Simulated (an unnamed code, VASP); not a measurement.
# NaH: VASP beside the unnamed code, part 2 of 2

Wanted: the spread between two codes on one cell, functional and k mesh. The cell is taken from a series of runs on this material, whose earlier steps may have relaxed, scaled, displaced or heated it; both programs get it as it stands.

VASP 6.6.1 and the unnamed code.

So far: Set-up; the unnamed code: zone-centre phonons, PBEsol.

**3. VASP: zone-centre phonons, PBEsol**

Level of this step: PBEsol; plane waves and PAW (Na_pv, H) (VASP).

The same cell, functional and mesh now go to VASP, with its own data sets.

Lines of VASP's logs that name or quote its potential files are left out.

The input, INCAR:

```
SYSTEM = NaH
PREC = Accurate
ENCUT = 500
EDIFF = 1E-08
NELM = 120
ISMEAR = 0
SIGMA = 0.01
LREAL = .FALSE.
ALGO = Normal
GGA = PS
NBANDS = 10
LORBIT = 11
LWAVE = .FALSE.
LCHARG = .FALSE.
ISIF = 2
IBRION = 8
LEPSILON = .TRUE.
LASPH = .TRUE.
GGA_COMPAT = .FALSE.
EFERMI = MIDGAP
KPAR = 2
```

The input, POSCAR:

```
NaH
1.0
    0.0000000000      2.3836499165      2.3836499165
    2.3836499165      0.0000000000      2.3836499165
    2.3836499165      2.3836499165      0.0000000000
Na H
1 1
Direct
    0.0000000000      0.0000000000      0.0000000000
    0.5000000000      0.5000000000      0.5000000000
```

The input, KPOINTS:

```
Automatic mesh
0
Gamma
8 8 8
0 0 0
```

The projector-augmented-wave data sets are Na_pv and H (PBE family, release 64).

On the command line:

```sh
mpirun -np 2 vasp_std
```

Numbers of over 12 decimals in the logs are rounded to 6 here.

The program printed:

```text
[banner, memory and clock lines left out]
running    2 mpi-ranks, on    1 nodes
 distrk:  each k-point on    1 cores,    2 groups
 distr:  one band on    1 cores,    1 groups

 POSCAR found type information on POSCAR NaH
 POSCAR found :  2 types and       2 ions
|                                                                             |
|               ----> ADVICE to this user running VASP <----                  |
|                                                                             |
|     You enforced a specific xc type in the INCAR file but a different       |
|     [... a line on the potential file left out ...]
|     I HOPE YOU KNOW WHAT YOU ARE DOING!                                     |
|                                                                             |

 LDA part: xc-table for (Slater+PW92), standard interpolation
 POSCAR, INCAR and KPOINTS ok, starting setup
 FFT: planning ... GRIDC
 FFT: planning ... GRID_SOFT
 FFT: planning ... GRID
 WAVECAR not read
 entering main loop
       N       E                     dE             d eps       ncg     rms          rms(c)
DAV:   1     0.297542173593E+02    0.29754E+02   -0.47214E+03   580   0.837E+02
DAV:   2    -0.451244058429E+01   -0.34267E+02   -0.33830E+02   608   0.173E+02
DAV:   3    -0.545954006685E+01   -0.94710E+00   -0.94555E+00   708   0.306E+01
DAV:   4    -0.546588294043E+01   -0.63429E-02   -0.63424E-02   654   0.237E+00
DAV:   5    -0.546594150422E+01   -0.58564E-04   -0.58562E-04   660   0.241E-01    0.294E+00
DAV:   6    -0.516645435446E+01    0.29949E+00   -0.30036E-01   722   0.364E+00    0.137E+00
DAV:   7    -0.508284351893E+01    0.83611E-01   -0.27409E-01   648   0.253E+00    0.320E-01
DAV:   8    -0.508513546563E+01   -0.22919E-02   -0.68079E-03   644   0.109E+00    0.638E-02
DAV:   9    -0.508515302505E+01   -0.17559E-04   -0.62976E-04   734   0.333E-01    0.173E-02
DAV:  10    -0.508514147159E+01    0.11553E-04   -0.34768E-05   666   0.463E-02    0.277E-03
DAV:  11    -0.508514207186E+01   -0.60027E-06   -0.12788E-06   664   0.708E-03    0.220E-03
DAV:  12    -0.508514188257E+01    0.18929E-06   -0.14560E-07   636   0.249E-03    0.171E-04
DAV:  13    -0.508514189152E+01   -0.89517E-08   -0.62762E-09   532   0.557E-04
   1 F= -.50851419E+01 E0= -.50851419E+01  d E =0.000000E+00
 Linear response reoptimize wavefunctions to high precision
DAV:   1    -0.508514190650E+01   -0.14973E-07   -0.16301E-10   406   0.988E-05
DAV:   2    -0.508514190650E+01   -0.79581E-11   -0.90785E-12   328   0.317E-05
 Linear response G [H, r] |phi>, progress :
  Direction:   1
       N       E                     dE             d eps       ncg     rms
RMM:   1    -0.185737510413E+02   -0.18574E+02   -0.22369E+02   816   0.121E+02
RMM:   2    -0.214011460164E+02   -0.28274E+01   -0.49984E+00  1112   0.210E+01
RMM:   3    -0.214361748785E+02   -0.35029E-01   -0.14040E-01  1101   0.310E+00
RMM:   4    -0.214370598398E+02   -0.88496E-03   -0.81997E-03  1096   0.559E-01
RMM:   5    -0.214371128040E+02   -0.52964E-04   -0.92920E-04  1140   0.158E-01
RMM:   6    -0.214371120036E+02    0.80035E-06   -0.11323E-04  1116   0.359E-02
RMM:   7    -0.214371109908E+02    0.10128E-05   -0.22905E-05  1108   0.135E-02
RMM:   8    -0.214371117077E+02   -0.71686E-06   -0.12810E-05  1022   0.407E-03
RMM:   9    -0.214371110842E+02    0.62342E-06   -0.44227E-06   930   0.236E-03
RMM:  10    -0.214371110972E+02   -0.12925E-07   -0.41476E-06   709   0.144E-03
RMM:  11    -0.214371109592E+02    0.13796E-06   -0.26582E-06   595   0.116E-03
RMM:  12    -0.214371109915E+02   -0.32289E-07   -0.29776E-06   557   0.103E-03
RMM:  13    -0.214371115938E+02   -0.60227E-06   -0.90548E-06   502   0.948E-04
RMM:  14    -0.214371109706E+02    0.62317E-06   -0.28279E-06   476   0.947E-04
RMM:  15    -0.214371114751E+02   -0.50446E-06   -0.79096E-06   440   0.889E-04
RMM:  16    -0.214371110624E+02    0.41269E-06   -0.36712E-06   427   0.906E-04
 Linear response G [H, r] |phi>, progress :
  Direction:   2
       N       E                     dE             d eps       ncg     rms
RMM:   1    -0.191357834166E+02   -0.19136E+02   -0.23683E+02   799   0.114E+02
RMM:   2    -0.212813020229E+02   -0.21455E+01   -0.46331E+00  1089   0.191E+01
RMM:   3    -0.213140185529E+02   -0.32717E-01   -0.14792E-01  1111   0.312E+00
RMM:   4    -0.213150747508E+02   -0.10562E-02   -0.92816E-03  1092   0.614E-01
RMM:   5    -0.213151413855E+02   -0.66635E-04   -0.97302E-04  1158   0.162E-01
RMM:   6    -0.213151410033E+02    0.38213E-06   -0.11815E-04  1131   0.382E-02
RMM:   7    -0.213151401847E+02    0.81860E-06   -0.24060E-05  1123   0.134E-02
RMM:   8    -0.213151404988E+02   -0.31405E-06   -0.89724E-06  1036   0.374E-03
RMM:   9    -0.213151402688E+02    0.22999E-06   -0.44793E-06   949   0.199E-03
RMM:  10    -0.213151404160E+02   -0.14717E-06   -0.55635E-06   734   0.114E-03
[...]
RMM:   2    -0.245123501212E+02   -0.28196E+01   -0.37109E+00  1073   0.173E+01
RMM:   3    -0.245322352727E+02   -0.19885E-01   -0.11286E-01  1079   0.274E+00
RMM:   4    -0.245329782707E+02   -0.74300E-03   -0.33274E-03  1085   0.417E-01
RMM:   5    -0.245330059621E+02   -0.27691E-04   -0.38470E-04  1100   0.118E-01
RMM:   6    -0.245330058771E+02    0.85041E-07   -0.94790E-05  1061   0.325E-02
[...]
change of polarisation eV/A/(eV/A) component  3 :    -0.161     0.190     0.528
 dielectric tensor                  component  3 :    -1.076     1.266     4.525
 Linear response to external field, progress :
  Direction:   1
       N       E                     dE             d eps       ncg     rms          rms(c)
RMM:   1    -0.170761229538E+00   -0.17076E+00   -0.32661E-01  1449   0.312E+00
RMM:   2    -0.174467272952E+00   -0.37060E-02   -0.36308E-03  2192   0.428E-01    0.521E-01
RMM:   3    -0.173435558514E+00    0.10317E-02   -0.14075E-03  2131   0.195E-01    0.314E-01
RMM:   4    -0.190118472501E+00   -0.16683E-01   -0.33473E-03  2101   0.307E-01    0.303E-02
RMM:   5    -0.191872527325E+00   -0.17541E-02   -0.63409E-05  2201   0.523E-02    0.361E-03
RMM:   6    -0.191937228098E+00   -0.64701E-04   -0.14776E-06  2126   0.687E-03    0.105E-03
RMM:   7    -0.191909034598E+00    0.28193E-04   -0.57594E-08  2159   0.184E-03    0.270E-04
RMM:   8    -0.191929096120E+00   -0.20062E-04   -0.62560E-09  2321   0.646E-04    0.730E-05
RMM:   9    -0.191925676697E+00    0.34194E-05   -0.26686E-10  2097   0.155E-04    0.326E-05
RMM:  10    -0.191926041286E+00   -0.36459E-06   -0.42375E-10  1460   0.556E-05    0.205E-06
 change of polarisation eV/A/(eV/A) component  1 :     0.336    -0.120    -0.075
 dielectric tensor                  component  1 :     3.248    -0.803    -0.498
 Linear response to external field, progress :
  Direction:   2
       N       E                     dE             d eps       ncg     rms          rms(c)
RMM:   1    -0.170761244420E+00   -0.17076E+00   -0.32661E-01  1449   0.312E+00
RMM:   2    -0.174467369366E+00   -0.37061E-02   -0.36360E-03  2203   0.429E-01    0.521E-01
RMM:   3    -0.173435468472E+00    0.10319E-02   -0.14060E-03  2140   0.195E-01    0.314E-01
RMM:   4    -0.190118167456E+00   -0.16683E-01   -0.33470E-03  2104   0.307E-01    0.303E-02
RMM:   5    -0.191878585214E+00   -0.17604E-02   -0.63835E-05  2205   0.525E-02    0.356E-03
RMM:   6    -0.191937395490E+00   -0.58810E-04   -0.15072E-06  2131   0.694E-03    0.105E-03
RMM:   7    -0.191908963809E+00    0.28432E-04   -0.58283E-08  2160   0.185E-03    0.274E-04
RMM:   8    -0.191929351042E+00   -0.20387E-04   -0.63967E-09  2317   0.649E-04    0.755E-05
RMM:   9    -0.191925834098E+00    0.35169E-05   -0.43130E-10  2111   0.156E-04    0.302E-05
RMM:  10    -0.191926042389E+00   -0.20829E-06   -0.30710E-10  1435   0.531E-05    0.201E-06
 change of polarisation eV/A/(eV/A) component  2 :    -0.081     0.336     0.022
 dielectric tensor                  component  2 :    -0.540     3.248     0.146
 Linear response to external field, progress :
  Direction:   3
       N       E                     dE             d eps       ncg     rms          rms(c)
RMM:   1    -0.170761242215E+00   -0.17076E+00   -0.32661E-01  1450   0.312E+00
RMM:   2    -0.174467380970E+00   -0.37061E-02   -0.36330E-03  2200   0.429E-01    0.521E-01
RMM:   3    -0.173435434067E+00    0.10319E-02   -0.14057E-03  2132   0.195E-01    0.314E-01
RMM:   4    -0.190117956908E+00   -0.16683E-01   -0.33468E-03  2105   0.307E-01    0.303E-02
RMM:   5    -0.191879267609E+00   -0.17613E-02   -0.63631E-05  2205   0.525E-02    0.356E-03
RMM:   6    -0.191937303282E+00   -0.58036E-04   -0.14681E-06  2133   0.685E-03    0.105E-03
RMM:   7    -0.191909055134E+00    0.28248E-04   -0.57551E-08  2155   0.184E-03    0.269E-04
RMM:   8    -0.191929158139E+00   -0.20103E-04   -0.63706E-09  2315   0.646E-04    0.737E-05
RMM:   9    -0.191925681383E+00    0.34768E-05   -0.45102E-10  2110   0.156E-04    0.340E-05
RMM:  10    -0.191926025243E+00   -0.34386E-06   -0.32094E-10  1464   0.554E-05    0.195E-06
 change of polarisation eV/A/(eV/A) component  3 :     0.003    -0.023     0.336
 dielectric tensor                  component  3 :     0.020    -0.157     3.248
 Linear response DOF=           2
 Linear response progress:
  Degree of freedom:   1/  2
       N       E                     dE             d eps       ncg     rms          rms(c)
RMM:   1    -0.157665245923E+00   -0.15767E+00   -0.33867E-01  1231   0.578E+00
RMM:   2    -0.161522709039E+00   -0.38575E-02   -0.16666E-02  1968   0.120E+00    0.900E-03
RMM:   3    -0.161652686619E+00   -0.12998E-03   -0.42309E-04  2282   0.185E-01    0.379E-03
RMM:   4    -0.161686934580E+00   -0.34248E-04   -0.16007E-05  2310   0.364E-02    0.236E-03
RMM:   5    -0.161715051309E+00   -0.28117E-04   -0.13327E-06  2219   0.101E-02    0.487E-04
RMM:   6    -0.161717685546E+00   -0.26342E-05   -0.18787E-07  2310   0.299E-03    0.956E-05
RMM:   7    -0.161717521603E+00    0.16394E-06   -0.37528E-08  2347   0.109E-03    0.388E-05
RMM:   8    -0.161717785002E+00   -0.26340E-06   -0.75267E-09  2353   0.317E-04    0.178E-05
RMM:   9    -0.161717831494E+00   -0.46493E-07   -0.19870E-09  2498   0.154E-04    0.455E-06
RMM:  10    -0.161717840472E+00   -0.89777E-08   -0.12740E-08  2521   0.770E-05    0.270E-06
 first order change of Fermi-energy   0.15845E-04
 force on displaced ion       1 direction 1 :  -0.997   0.000   0.000
 Born effective charge ion    1 direction 1 :   0.954   0.000   0.000
 Linear response progress:
  Degree of freedom:   2/  2
       N       E                     dE             d eps       ncg     rms          rms(c)
RMM:   1    -0.156889268676E-01   -0.15689E-01   -0.41967E-03  2195   0.418E-01
RMM:   2    -0.157732076179E-01   -0.84281E-04   -0.12143E-04  2105   0.500E-02    0.764E-02
RMM:   3    -0.161719244459E-01   -0.39872E-03   -0.20050E-05  2131   0.251E-02    0.447E-02
RMM:   4    -0.170209476311E-01   -0.84902E-03   -0.44686E-05  2121   0.346E-02    0.246E-03
RMM:   5    -0.170284575440E-01   -0.75099E-05   -0.69392E-07  2019   0.602E-03    0.597E-04
RMM:   6    -0.170248604528E-01    0.35971E-05   -0.30169E-08  2208   0.160E-03    0.147E-04
RMM:   7    -0.170242049309E-01    0.65552E-06   -0.17321E-09  2272   0.303E-04    0.207E-05
RMM:   8    -0.170242492726E-01   -0.44342E-07   -0.56582E-11  2264   0.653E-05    0.839E-06
RMM:   9    -0.170242742362E-01   -0.24964E-07    0.12857E-11  2151   0.139E-05    0.102E-06
RMM:  10    -0.170242593364E-01    0.14900E-07    0.15092E-11  2301   0.515E-06    0.251E-07
RMM:  11    -0.170242607595E-01   -0.14230E-08    0.14893E-11  1248   0.156E-06    0.900E-08
 first order change of Fermi-energy  -0.10047E-02
 force on displaced ion       2 direction 1 :  -1.029   0.000   0.000
 Born effective charge ion    2 direction 1 :  -0.954   0.000   0.000
 Born effective charges drift removed
 Linear response finished
```

Parts of OUTCAR (step 3):

```text
ion  position               nearest neighbor table
   1  0.000  0.000  0.000-
   2  0.500  0.500  0.500-

  LATTYP: Found a face centered cubic cell.
 ALAT       =     4.7672998330

 Subroutine GETGRP returns: Found 48 space group operations
 (whereof 48 operations were pure point group operations)

The static configuration has the point symmetry O_h .

 Found     29 irreducible k-points:

   k-points           NKPTS =     29   k-points in BZ     NKDIM =     29   number of bands    NBANDS=     10

   dimension x,y,z NGX =    28 NGY =   28 NGZ =   28
   dimension x,y,z NGXF=    56 NGYF=   56 NGZF=   56

   ENCUT  =  500.0 eV  36.75 Ry    6.06 a.u.   6.15  6.15  6.15*2*pi/ulx,y,z

   NELECT =       8.0000    total number of electrons

 k-points in reciprocal lattice and weights: Automatic mesh
   0.00000000  0.00000000  0.00000000       0.002
   0.12500000  0.00000000  0.00000000       0.016
   0.25000000  0.00000000  0.00000000       0.016
   0.37500000  0.00000000  0.00000000       0.016
   0.50000000  0.00000000  0.00000000       0.008
   0.12500000  0.12500000  0.00000000       0.012
   0.25000000  0.12500000  0.00000000       0.047
   0.37500000  0.12500000  0.00000000       0.047
   0.50000000  0.12500000  0.00000000       0.047
[...]
-0.37500000  0.50000000  0.12500000       0.023
  -0.25000000  0.50000000  0.25000000       0.012

 average (electrostatic) potential at core
       1 -48.6014       2 -33.6108

  Total        0.0565414      0.0565414      0.0565414      0.0000000      0.0000000      0.0000000
  in kB        3.3444115      3.3444115      3.3444115      0.0000000      0.0000000      0.0000000
  external PRESSURE =       3.3444115 kB  Pullay stress =       0.0000000 kB

  energy-cutoff  :      500.00
  volume of cell :       27.09
      direct lattice vectors                 reciprocal lattice vectors
     0.000000000  2.383649917  2.383649917    -0.209762347  0.209762347  0.209762347
     2.383649917  0.000000000  2.383649917     0.209762347 -0.209762347  0.209762347
     2.383649917  2.383649917  0.000000000     0.209762347  0.209762347 -0.209762347

 POSITION                                       TOTAL-FORCE (eV/Angst)
 -----------------------------------------------------------------------------------
      0.00000      0.00000      0.00000         0.000000      0.000000      0.000000
      2.38365      2.38365      2.38365        -0.000000     -0.000000     -0.000000
 -----------------------------------------------------------------------------------
    total drift:                               -0.000000     -0.000000     -0.000000

 MACROSCOPIC STATIC DIELECTRIC TENSOR (including local field effects in DFT)
 ------------------------------------------------------
           3.247726    -0.000000    -0.000000
           0.000000     3.247726     0.000000
           0.000000    -0.000000     3.247726
 ------------------------------------------------------

 PIEZOELECTRIC TENSOR (including local field effects)  for field in x, y, z        (C/m^2)
          XX          YY          ZZ          XY          YZ          ZX
  --------------------------------------------------------------------------------
  x     0.00000     0.00000     0.00000     0.00000     0.00000     0.00000
  y     0.00000     0.00000     0.00000     0.00000     0.00000     0.00000
  z     0.00000     0.00000     0.00000     0.00000     0.00000     0.00000

 BORN EFFECTIVE CHARGES (including local field effects) (in |e|, cummulative output)
 ---------------------------------------------------------------------------------
 ion    1
    1     0.95364    -0.00000     0.00000
    2     0.00000     0.95364     0.00000
    3     0.00000     0.00000     0.95364
 ion    2
    1    -0.95364     0.00000     0.00000
    2    -0.00000    -0.95364     0.00000
    3     0.00000     0.00000    -0.95364

 Eigenvectors and eigenvalues of the dynamical matrix
 ----------------------------------------------------

   1 f  =   16.189664 THz   101.722658 2PiTHz  540.029056 cm-1    66.955039 meV
             X         Y         Z           dx          dy          dz
      0.000000  0.000000  0.000000     0.000000    0.201076    0.000000
      2.383650  2.383650  2.383650     0.000000   -0.979576    0.000000

   2 f  =   16.189664 THz   101.722658 2PiTHz  540.029056 cm-1    66.955039 meV
             X         Y         Z           dx          dy          dz
      0.000000  0.000000  0.000000    -0.201076    0.000000    0.000000
      2.383650  2.383650  2.383650     0.979576    0.000000    0.000000

   3 f  =   16.189664 THz   101.722658 2PiTHz  540.029056 cm-1    66.955039 meV
             X         Y         Z           dx          dy          dz
      0.000000  0.000000  0.000000     0.000000    0.000000   -0.201076
      2.383650  2.383650  2.383650     0.000000    0.000000    0.979576

   4 f/i=    0.051101 THz     0.321078 2PiTHz    1.704553 cm-1     0.211338 meV
             X         Y         Z           dx          dy          dz
      0.000000  0.000000  0.000000     0.979576    0.000000    0.000000
      2.383650  2.383650  2.383650     0.201076    0.000000    0.000000

   5 f/i=    0.051101 THz     0.321078 2PiTHz    1.704553 cm-1     0.211338 meV
             X         Y         Z           dx          dy          dz
      0.000000  0.000000  0.000000     0.000000    0.000000    0.979576
      2.383650  2.383650  2.383650     0.000000    0.000000    0.201076

   6 f/i=    0.051101 THz     0.321078 2PiTHz    1.704553 cm-1     0.211338 meV
             X         Y         Z           dx          dy          dz
      0.000000  0.000000  0.000000     0.000000   -0.979576    0.000000
      2.383650  2.383650  2.383650     0.000000   -0.201076    0.000000

 MACROSCOPIC STATIC DIELECTRIC TENSOR IONIC CONTRIBUTION
 ------------------------------------------------------
           5.997543     0.000000     0.000000
           0.000000     5.997543     0.000000
           0.000000     0.000000     5.997543
 ------------------------------------------------------

 ELASTIC MODULI CONTR FROM IONIC RELAXATION (kBar)
 Direction    XX          YY          ZZ          XY          YZ          ZX
 --------------------------------------------------------------------------------
 XX           0.0000      0.0000      0.0000      0.0000      0.0000      0.0000
 YY           0.0000      0.0000      0.0000      0.0000      0.0000      0.0000
 ZZ           0.0000      0.0000      0.0000      0.0000      0.0000      0.0000
 XY           0.0000      0.0000      0.0000      0.0000      0.0000      0.0000
 YZ           0.0000      0.0000      0.0000      0.0000      0.0000      0.0000
 ZX           0.0000      0.0000      0.0000      0.0000      0.0000      0.0000
 --------------------------------------------------------------------------------

 PIEZOELECTRIC TENSOR IONIC CONTR  for field in x, y, z        (C/m^2)
          XX          YY          ZZ          XY          YZ          ZX
  --------------------------------------------------------------------------------
  x     0.00000     0.00000     0.00000     0.00000     0.00000     0.00000
  y     0.00000     0.00000     0.00000     0.00000     0.00000     0.00000
  z     0.00000     0.00000     0.00000     0.00000     0.00000     0.00000
```

**4. Side by side**

Known differences besides the potentials themselves: fixed occupations in the unnamed code, narrow Gaussian smearing in VASP; VASP's run holds the zone centre alone; VASP's response is taken on the typed mesh, the unnamed code refines its own for the field response alone; the data sets hold 10 valence electrons in the unnamed code (on its default PAW (the set named soft_2) files) and 8 in VASP; the cutoff is 420 eV in the unnamed code and 500 eV in VASP; the unnamed code makes its cores anew for this functional, VASP keeps those of its PBE data sets. Total energies have different zeros and are not compared.

The two programs side by side:

```csv
quantity,unnamed code,VASP,difference
ε∞ xx,3.25,3.25,+0.16 %
ε∞ yy,3.25,3.25,+0.16 %
ε∞ zz,3.25,3.25,+0.16 %
Born charge of Na1 (mean of the diagonal) (e),0.95,0.95,0.00
Born charge of H2 (mean of the diagonal) (e),-0.95,-0.95,0.00
optical mode 1 to 3 (cm⁻¹),534.4,540.0,-1.05 %
```

Modes are paired by rising frequency, not by their patterns, so a pair may set unlike modes beside each other; they are those without the splitting of longitudinal modes.

**5. What came out**

```json
{
 "r.m.s. difference of the optical zone-centre modes, each program's sorted by frequency (zone-centre phonons, PBEsol)": "5.7 cm⁻¹",
 "difference in optical mode 1 to 3 (zone-centre phonons, PBEsol)": "-1.0 %"
}
```

**Reading.** The r.m.s. difference of the optical zone-centre modes, each program's sorted by frequency is 5.7 cm⁻¹ (zone-centre phonons, PBEsol). The data sets hold unlike numbers of valence electrons (10 in the unnamed code and 8 in VASP), so part of the differences may come from the potentials. Among the rows given in per cent, the largest difference of the zone-centre phonons, PBEsol pair is in optical mode 1 to 3, -1.0 %. Such differences can come from data sets, numerical settings and the points named under the comparisons, not from the functional's error against experiment.

[Lines on the potential files, build, host, timing and source positions are cut from VASP's logs without a mark.]

[Logs are printed without paths, hosts, clocks, repeated set-up lines and the standing remarks that a program may print on its own settings, such as how far it seeks lower states.]

[Hosts, paths, dates, database ids (printed as entryN), source tags and the programs' standing remarks are cut or masked in the printed files.]

[VASP runs that did not converge can be left out without a line of their own.]
